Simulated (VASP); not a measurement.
## ZrCu: single point with r2SCAN

The system is ZrCu.

```
Zr Cu
1.0
     3.07680    0.00000    0.00000
     0.00000    3.07680    0.00000
     0.00000    0.00000    3.07680
Zr Cu
1 1
Cartesian
  1.5384 1.5384 1.5384
  0.0000 0.0000 0.0000
```

```
Program                : VASP 6.6.1
Task                   : single point
Functional             : r2SCAN
Potentials or basis    : VASP PAW PBE potentials, release 64 (Zr_sv, Cu)
Cutoff                 : 520 eV
k mesh                 : 10 × 10 × 10
Occupations            : fermi-dirac, width 0.1 eV
Spin                   : no spin polarisation
Dipole correction      : no
Further INCAR settings : ALGO = Normal; EDIFF = 1e-07; NBANDS = 18
```

```yaml
Pressure: 30.1 GPa
```

Levels at points of the mesh, in eV from the Fermi level:
```tsv
k point	band 10	band 11	band 12	band 13	band 14	band 15
(0.00, 0.00, 0.00)	-3.69	-0.14	-0.14	5.10	5.10	5.10
(0.50, 0.00, 0.00)	-3.52	-2.11	-0.94	1.23	1.23	4.92
(0.50, 0.50, 0.00)	-2.46	0.70	0.85	0.85	3.52	3.52
(0.50, 0.50, 0.50)	-3.26	-3.16	-3.16	3.45	6.83	6.83
```

Run time: 32 s on 1 thread of Intel(R) Xeon(R) 6975P-C (Granite Rapids), on a shared host, peak memory 0.16 GiB.

Caveat: the PAW data sets were made with another functional, which shifts forces and pressure a little.
